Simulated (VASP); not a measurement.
# AlAg (P-6m2) in VASP: further runs

Runs on AlAg. Level: PBEsol. Tasks: single point.

Everything below comes from runs of VASP 6.6.1. Logs are shortened: lines on timing, memory, paths and dates and some standing lists are left out, and cuts for length are marked.

## 1. The cell of the first run

It takes space group P-6m2 (No. 187, hexagonal). The conventional cell has a = 2.926 Å, b = 2.926 Å, c = 4.428 Å, α = 90.00°, β = 90.00°, γ = 120.00°. Within 3.7 Å of Al (site symmetry -6m2) lie 6 Ag at 2.78 Å and 6 Al at 2.93 Å. Within 3.7 Å of Ag (site symmetry -6m2) lie 6 Al at 2.78 Å and 6 Ag at 2.93 Å.

## 2. Single point, PBEsol

The input, INCAR:

```
ALGO     = Normal         # electronic algorithm
EDIFF    = 1E-6           # SCF threshold, eV
ENCUT    = 500            # plane-wave cutoff, eV
GGA      = PS             # functional
GGA_COMPAT= F            
ISIF     = 2              # what is computed and relaxed
ISMEAR   = -1             # smearing method
LASPH    = T              # aspherical terms in the spheres
LCHARG   = F              # write CHGCAR
LREAL    = F              # projectors in reciprocal space
LWAVE    = F              # write WAVECAR
NBANDS   = 14             # bands
NELM     = 120            # most SCF steps
PREC     = Accurate       # precision mode
SIGMA    = 0.1            # smearing width, eV
```

The input, KPOINTS:

```
k-points
0
Gamma
  10 10 6
```

The input, POSCAR:

```
AlAg
1.0
    2.9263870000      0.0000000000      0.0000000000
   -1.4631935000      2.5343254833      0.0000000000
    0.0000000000      0.0000000000      4.4276040000
Al Ag
1 1
Direct
    0.0000000000      0.0000000000      0.5000000000
    0.6666666667      0.3333333333      0.0000000000
```

Potentials or basis: VASP PAW PBE potentials, release 64 (Al, Ag).

The run is started by

```console
$ cat potpaw_PBE.64/Al/POTCAR potpaw_PBE.64/Ag/POTCAR > POTCAR
$ mpirun -np 1 vasp_std > vasp.out
```

OUTCAR:

```text
EDIFF = 1E-6
   ENCUT = 500
   GGA = PS
   ISIF = 2
   ISMEAR = -1
   LASPH = T
   LREAL = F
   NELM = 120
   PREC = Accurate

 ion  position               nearest neighbor table
   1  0.000  0.000  0.500-   2 2.78   2 2.78   2 2.78   2 2.78   2 2.78   2 2.78
   2  0.667  0.333  0.000-   1 2.78   1 2.78   1 2.78   1 2.78   1 2.78   1 2.78

  LATTYP: Found a hexagonal cell.
 ALAT       =     2.9263870000
 C/A-ratio  =     1.5129933259

  Lattice vectors:

 A1 = (   2.9263870000,   0.0000000000,   0.0000000000)
 A2 = (  -1.4631935000,   2.5343254833,   0.0000000000)
 A3 = (   0.0000000000,   0.0000000000,   4.4276040000)

Analysis of symmetry for initial positions (statically):
=====================================================================
 Subroutine PRICEL returns:
 Original cell was already a primitive cell.

 Routine SETGRP: Setting up the symmetry group for a
 hexagonal supercell.

 Subroutine GETGRP returns: Found 12 space group operations
 (whereof 12 operations were pure point group operations)
 out of a pool of 24 trial point group operations.

The static configuration has the point symmetry D_3h.

Analysis of symmetry for dynamics (positions and initial velocities):
=====================================================================
 Subroutine PRICEL returns:
 Original cell was already a primitive cell.

 Routine SETGRP: Setting up the symmetry group for a
 hexagonal supercell.

 Subroutine GETGRP returns: Found 12 space group operations
 (whereof 12 operations were pure point group operations)
 out of a pool of 24 trial point group operations.

The dynamic configuration has the point symmetry D_3h.

 Subroutine INISYM returns: Found 12 space group operations
 (whereof 12 operations are pure point group operations),
 and found     1 'primitive' translations

----------------------------------------------------------------------------------------

                                     Primitive cell

  volume of cell :      32.8370

  direct lattice vectors                    reciprocal lattice vectors
     2.926387000  0.000000000  0.000000000     0.341718303  0.197291154  0.000000000
    -1.463193500  2.534325483  0.000000000     0.000000000  0.394582309  0.000000000
     0.000000000  0.000000000  4.427604000     0.000000000  0.000000000  0.225855790

  length of vectors
     2.926387000  2.926387000  4.427604000     0.394582309  0.394582309  0.225855790

  position of ions in fractional coordinates (direct lattice)
     0.000000000  0.000000000  0.500000000
     0.666666667  0.333333333  0.000000000

  ion indices of the primitive-cell ions
   primitive index   ion index
                 1           1
                 2           2

----------------------------------------------------------------------------------------

 KPOINTS: k-points

Automatic generation of k-mesh.
 Grid dimensions read from file:
 generate k-points for:   10   10    6

 Generating k-lattice:

  Cartesian coordinates                     Fractional coordinates (reciprocal lattice)
     0.034171830  0.019729115  0.000000000     0.100000000  0.000000000  0.000000000
     0.000000000  0.039458231  0.000000000     0.000000000  0.100000000  0.000000000
     0.000000000  0.000000000  0.037642632     0.000000000  0.000000000  0.166666667

  Length of vectors
     0.039458231  0.039458231  0.037642632

  Shift w.r.t. Gamma in fractional coordinates (k-lattice)
     0.000000000  0.000000000  0.000000000

 Subroutine IBZKPT returns following result:
 ===========================================

 Found     56 irreducible k-points:

 Following reciprocal coordinates:
            Coordinates               Weight
  0.000000  0.000000  0.000000      1.000000
  0.100000 -0.000000  0.000000      6.000000
  0.200000 -0.000000  0.000000      6.000000
  0.300000 -0.000000  0.000000      6.000000
  0.400000 -0.000000  0.000000      6.000000
  0.500000 -0.000000  0.000000      3.000000
[... 16 lines left out ...]
  0.300000  0.100000  0.166667     24.000000
  0.400000  0.100000  0.166667     24.000000
 [... further k-points ...]
   k-points           NKPTS =     56   k-points in BZ     NKDIM =     56   number of bands    NBANDS=     14
   number of dos      NEDOS =    301   number of ions     NIONS =      2
   total plane-waves  NPLWV =  18432
   dimension x,y,z NGX =    24 NGY =   24 NGZ =   32
   dimension x,y,z NGXF=    48 NGYF=   48 NGZF=   64
   ions per type =               1   1
   NGX,Y,Z   is equivalent  to a cutoff of  13.63, 13.63, 12.02 a.u.
   NGXF,Y,Z  is equivalent  to a cutoff of  27.27, 27.27, 24.03 a.u.
 SYSTEM =  unknown system
   PREC   = accura    normal or accurate (medium, high low for compatibility)
   ISTART =      0    job   : 0-new  1-cont  2-samecut
   ICHARG =      2    charge: 1-file 2-atom 10-const
   ISPIN  =      1    spin polarized calculation?
   LNONCOLLINEAR =      F non collinear calculations
   LSORBIT =      F    spin-orbit coupling
   LASPH  =      T    aspherical Exc in radial PAW
   ENCUT  =  500.0 eV  36.75 Ry    6.06 a.u.   5.34  5.34  8.07*2*pi/ulx,y,z
   NELM   =    120;   NELMIN=  2; NELMDL= -5     # of ELM steps
   EDIFF  = 0.1E-05   stopping-criterion for ELM
   LREAL  =      F    real-space projection
   EDIFFG = 0.1E-04   stopping-criterion for IOM
   NSW    =      0    number of steps for IOM
   IBRION =     -1    ionic relax: 0-MD 1-quasi-New 2-CG
   NFREE  =      0    steps in history (QN), initial steepest desc. (CG)
   ISIF   =      2    stress and relaxation
   ISYM   =      2    0-nonsym 1-usesym 2-fastsym
   POTIM  = 0.5000    time-step for ionic-motion
   TEBEG  =    0.0;   TEEND  =   0.0 temperature during run
   PSTRESS=    0.0 pullay stress
   NELECT =      14.0000    total number of electrons
   NUPDOWN=      -1.0000    fix difference up-down
   EMIN   =  10.00;   EMAX   =-10.00  energy-range for DOS
   EFERMI =   0.00;   METHOD = LEGACY
   ISMEAR =    -1;   SIGMA  =   0.10  broadening in eV -4-tet -1-fermi 0-gaus
   EFERMI_NEDOS =   21; number of points for ismear=-14 and -15
   IALGO  =     38    algorithm
   IMIX   =      4    mixing-type and parameters
     AMIX     =   0.40;   BMIX     =  1.00
     AMIX_MAG =   1.60;   BMIX_MAG =  1.00
  volume/ion in A,a.u.               =      16.42       110.80
  Fermi-wavevector in a.u.,A,eV,Ry     =   1.232149  2.328424 20.656242  1.518191
  Thomas-Fermi vector in A             =   2.366930
   LORBIT       =      0    0 simple, 1 ext, 2 COOP (PROOUT), +10 PAW based schemes
   GGA     = PS    functional components
   LHFCALC =     F    Hartree Fock is set to
   AEXX    =    0.0000 exact exchange contribution
   IVDW    =     0    specifies the selected vdW correction
   LEPSILON=     F    determine dielectric tensor
   LRPA    =     F    only Hartree local field effects (RPA)
 non-spin polarized calculation
  energy-cutoff  :      500.00
  volume of cell :       32.84
 maximum number of plane-waves:       869
 NGX is ok and might be reduce to    24
   NGX = 11   NGY = 11   NGZ = 17

 number of electron      14.0000005 magnetization

 Free energy of the ion-electron system (eV)
  ---------------------------------------------------
  ext. energy  EPLUGINS =         0.00000000
  ---------------------------------------------------
  free energy    TOTEN  =        -7.55566485 eV

  energy without entropy =       -7.54066193  energy(sigma->0) =       -7.54816339

 E-fermi :   8.9038     XC(G=0): -11.4672

 val. band max:        8.8953074455   @ k =   0.4000   0.2000   0.5000
 cond. band min:       9.1469271408   @ k =   0.3000   0.3000   0.5000
 fundamental gap:      0.2516196953
 Fermi energy:         8.9038391918

 k-point     1 :       0.0000    0.0000    0.0000
  band No.  band energies     occupation
      1      -1.4844      2.00000
      2       2.0141      2.00000
      3       3.2907      2.00000
      4       3.2907      2.00000
      5       4.0739      2.00000
      6       4.0739      2.00000
      7       6.1464      2.00000
      8       9.1634      0.13889
      9      19.8790      0.00000
     10      19.8790      0.00000
     11      20.8110      0.00000
     12      20.8110      0.00000
     13      21.5404      0.00000
     14      24.7002      0.00000

 k-point     2 :       0.1000   -0.0000    0.0000
  band No.  band energies     occupation
      1      -1.2492      2.00000
      2       2.1598      2.00000
      3       3.2112      2.00000
      4       3.4232      2.00000
      5       3.7317      2.00000
      6       4.0427      2.00000
      7       6.6820      2.00000
      8       9.2863      0.04271
      9      17.2433      0.00000
     10      18.4518      0.00000
     11      20.1907      0.00000
     12      22.5944      0.00000
     13      23.2425      0.00000
     14      23.4748      0.00000

 k-point     3 :       0.2000   -0.0000    0.0000
  band No.  band energies     occupation
      1      -0.5669      2.00000
      2       2.4367      2.00000
      3       3.1427      2.00000
      4       3.1622      2.00000
      5       3.7870      2.00000
      6       3.9617      2.00000
      7       7.8293      1.99996
      8       9.6783      0.00087
      9      13.9494      0.00000
     10      16.9900      0.00000
     11      19.2017      0.00000
     12      20.7655      0.00000
     13      23.6442      0.00000
     14      24.7343      0.00000
[... 324 lines left out ...]
 k-point    23 :       0.3000    0.1000    0.1667
  band No.  band energies     occupation
      1       1.2895      2.00000
      2       2.3527      2.00000
      3       2.6819      2.00000
      4       3.6487      2.00000
      5       3.7005      2.00000
      6       4.7875      2.00000
      7       8.2153      1.99796
      8       9.9487      0.00006
      9      13.1100      0.00000
     10      14.0182      0.00000
     11      16.0174      0.00000
     12      19.3028      0.00000
     13      20.6453      0.00000
     14      21.1490      0.00000

 k-point    24 :       0.4000    0.1000    0.1667
  band No.  band energies     occupation
      1       1.9455      2.00000
      2       2.1889      2.00000
      3       2.7640      2.00000
      4       3.6182      2.00000
      5       4.2203      2.00000
      6       5.4313      2.00000
      7       7.3304      2.00000
      8      10.4085      0.00000
      9      12.4447      0.00000
     10      13.4145      0.00000
     11      15.7886      0.00000
     12      17.8665      0.00000
     13      19.4752      0.00000
     14      20.4199      0.00000

 [... further k-points ...]
[... 5 lines left out ...]
  --------------------------------------------------------------------------------------
  -------------------------------------------------------------------------------------
  Total       -0.1428349     -0.1428349     -0.6742559      0.0000000      0.0000000      0.0000000
  in kB       -6.9691856     -6.9691856    -32.8982234      0.0000000      0.0000000      0.0000000
  external PRESSURE =     -15.6121982 kB  Pullay stress =       0.0000000 kB

 VOLUME and BASIS-vectors are now :
 -----------------------------------------------------------------------------
  energy-cutoff  :      500.00
  volume of cell :       32.84
      direct lattice vectors                 reciprocal lattice vectors
     2.926387000  0.000000000  0.000000000     0.341718303  0.197291154  0.000000000
    -1.463193500  2.534325483  0.000000000     0.000000000  0.394582309  0.000000000
     0.000000000  0.000000000  4.427604000     0.000000000  0.000000000  0.225855790

 POSITION                                       TOTAL-FORCE (eV/Angst)
 -----------------------------------------------------------------------------------
      0.00000      0.00000      2.21380         0.000000      0.000000      0.000000
      1.46319      0.84478      0.00000         0.000000     -0.000000      0.000000
 -----------------------------------------------------------------------------------
    total drift:                               -0.000000      0.000000      0.000000

  FREE ENERGIE OF THE ION-ELECTRON SYSTEM (eV)
  ---------------------------------------------------
  free  energy   TOTEN  =        -7.5556648463 eV

  energy  without entropy=       -7.5406619299  energy(sigma->0) =       -7.54816339
```

Run time: 6.3 s. Hardware: 1 thread of Intel Xeon 6975P-C (Granite Rapids), shared host; peak memory 0.16 GiB.

Results:

```yaml
Free_energy: -7.5557 eV
Pressure: -1.6 GPa
Band_gap_on_the_k_mesh: zero (bands 7 and 8 overlap by 1.92 eV)
```

Stress tensor (GPa, compression positive):
```
-0.70  0.00  0.00
 0.00 -0.70  0.00
 0.00  0.00 -3.29
```

Levels at points of the mesh, in eV from the Fermi level:
```csv
k point,band 3,band 4,band 5,band 6,band 7,band 8,band 9,band 10,band 11,band 12
"(0.00, 0.00, 0.00)",-5.61,-5.61,-4.83,-4.83,-2.76,0.26,10.98,10.98,11.91,11.91
"(0.50, 0.00, 0.00)",-6.28,-5.15,-4.30,-4.01,-1.85,2.83,3.83,5.85,5.97,6.82
"(0.00, 0.00, 0.50)",-5.98,-5.61,-5.61,-4.86,-4.86,6.61,9.55,11.42,11.42,12.46
"(0.50, 0.00, 0.50)",-5.27,-5.21,-4.01,-3.51,-1.58,-0.75,1.26,7.69,7.77,9.67
```

Caveat: the PAW data sets were made with another functional, which shifts forces and pressure a little.

## 3. Single point, PBEsol

The input, INCAR:

```
SYSTEM = AlAg
  PREC = Accurate
  ENCUT = 500
  EDIFF = 1E-6
  ISMEAR = -1
  SIGMA = 0.1
  LREAL = .FALSE.
  LASPH = .TRUE.
  NELM = 120
  ALGO = Normal
  ISIF = 2
  LWAVE = .FALSE.
  LCHARG = .FALSE.
  GGA = PS
  NBANDS = 14
  GGA_COMPAT = .FALSE.
```

The input, KPOINTS:

```
regular mesh
0
G
  10 10 6
  0 0 0
```

POSCAR is that of step 2.

Potentials or basis: VASP PAW PBE potentials, release 64 (Al, Ag).

The run is started by

```console
$ cat potpaw_PBE.64/Al/POTCAR potpaw_PBE.64/Ag/POTCAR > POTCAR
$ mpirun -np 1 vasp_std > vasp.out
```

Wall time 6.3 s (1 thread of Intel Xeon 6975P-C (Granite Rapids), shared host); peak memory 0.16 GiB.

The run converged. Its results:

- Free energy: -7.5557 eV
- Pressure: -1.6 GPa
- Band gap on the k mesh: zero (bands 7 and 8 overlap by 1.92 eV)

Stress tensor (GPa, compression positive):
```
-0.70  0.00  0.00
 0.00 -0.70  0.00
 0.00  0.00 -3.29
```

Levels at points of the mesh, in eV from the Fermi level:
```csv
k point,band 4,band 5,band 6,band 7,band 8,band 9,band 10,band 11
"(0.00, 0.00, 0.00)",-5.61,-4.83,-4.83,-2.76,0.26,10.98,10.98,11.91
"(0.50, 0.00, 0.00)",-5.15,-4.30,-4.01,-1.85,2.83,3.83,5.85,5.97
"(0.00, 0.00, 0.50)",-5.61,-5.61,-4.86,-4.86,6.61,9.55,11.42,11.42
"(0.50, 0.00, 0.50)",-5.21,-4.01,-3.51,-1.58,-0.75,1.26,7.69,7.77
```

Caveat: the PAW data sets were made with another functional, which shifts forces and pressure a little.

The gap in the log of VASP goes by the Fermi energy; the results here count the filled bands.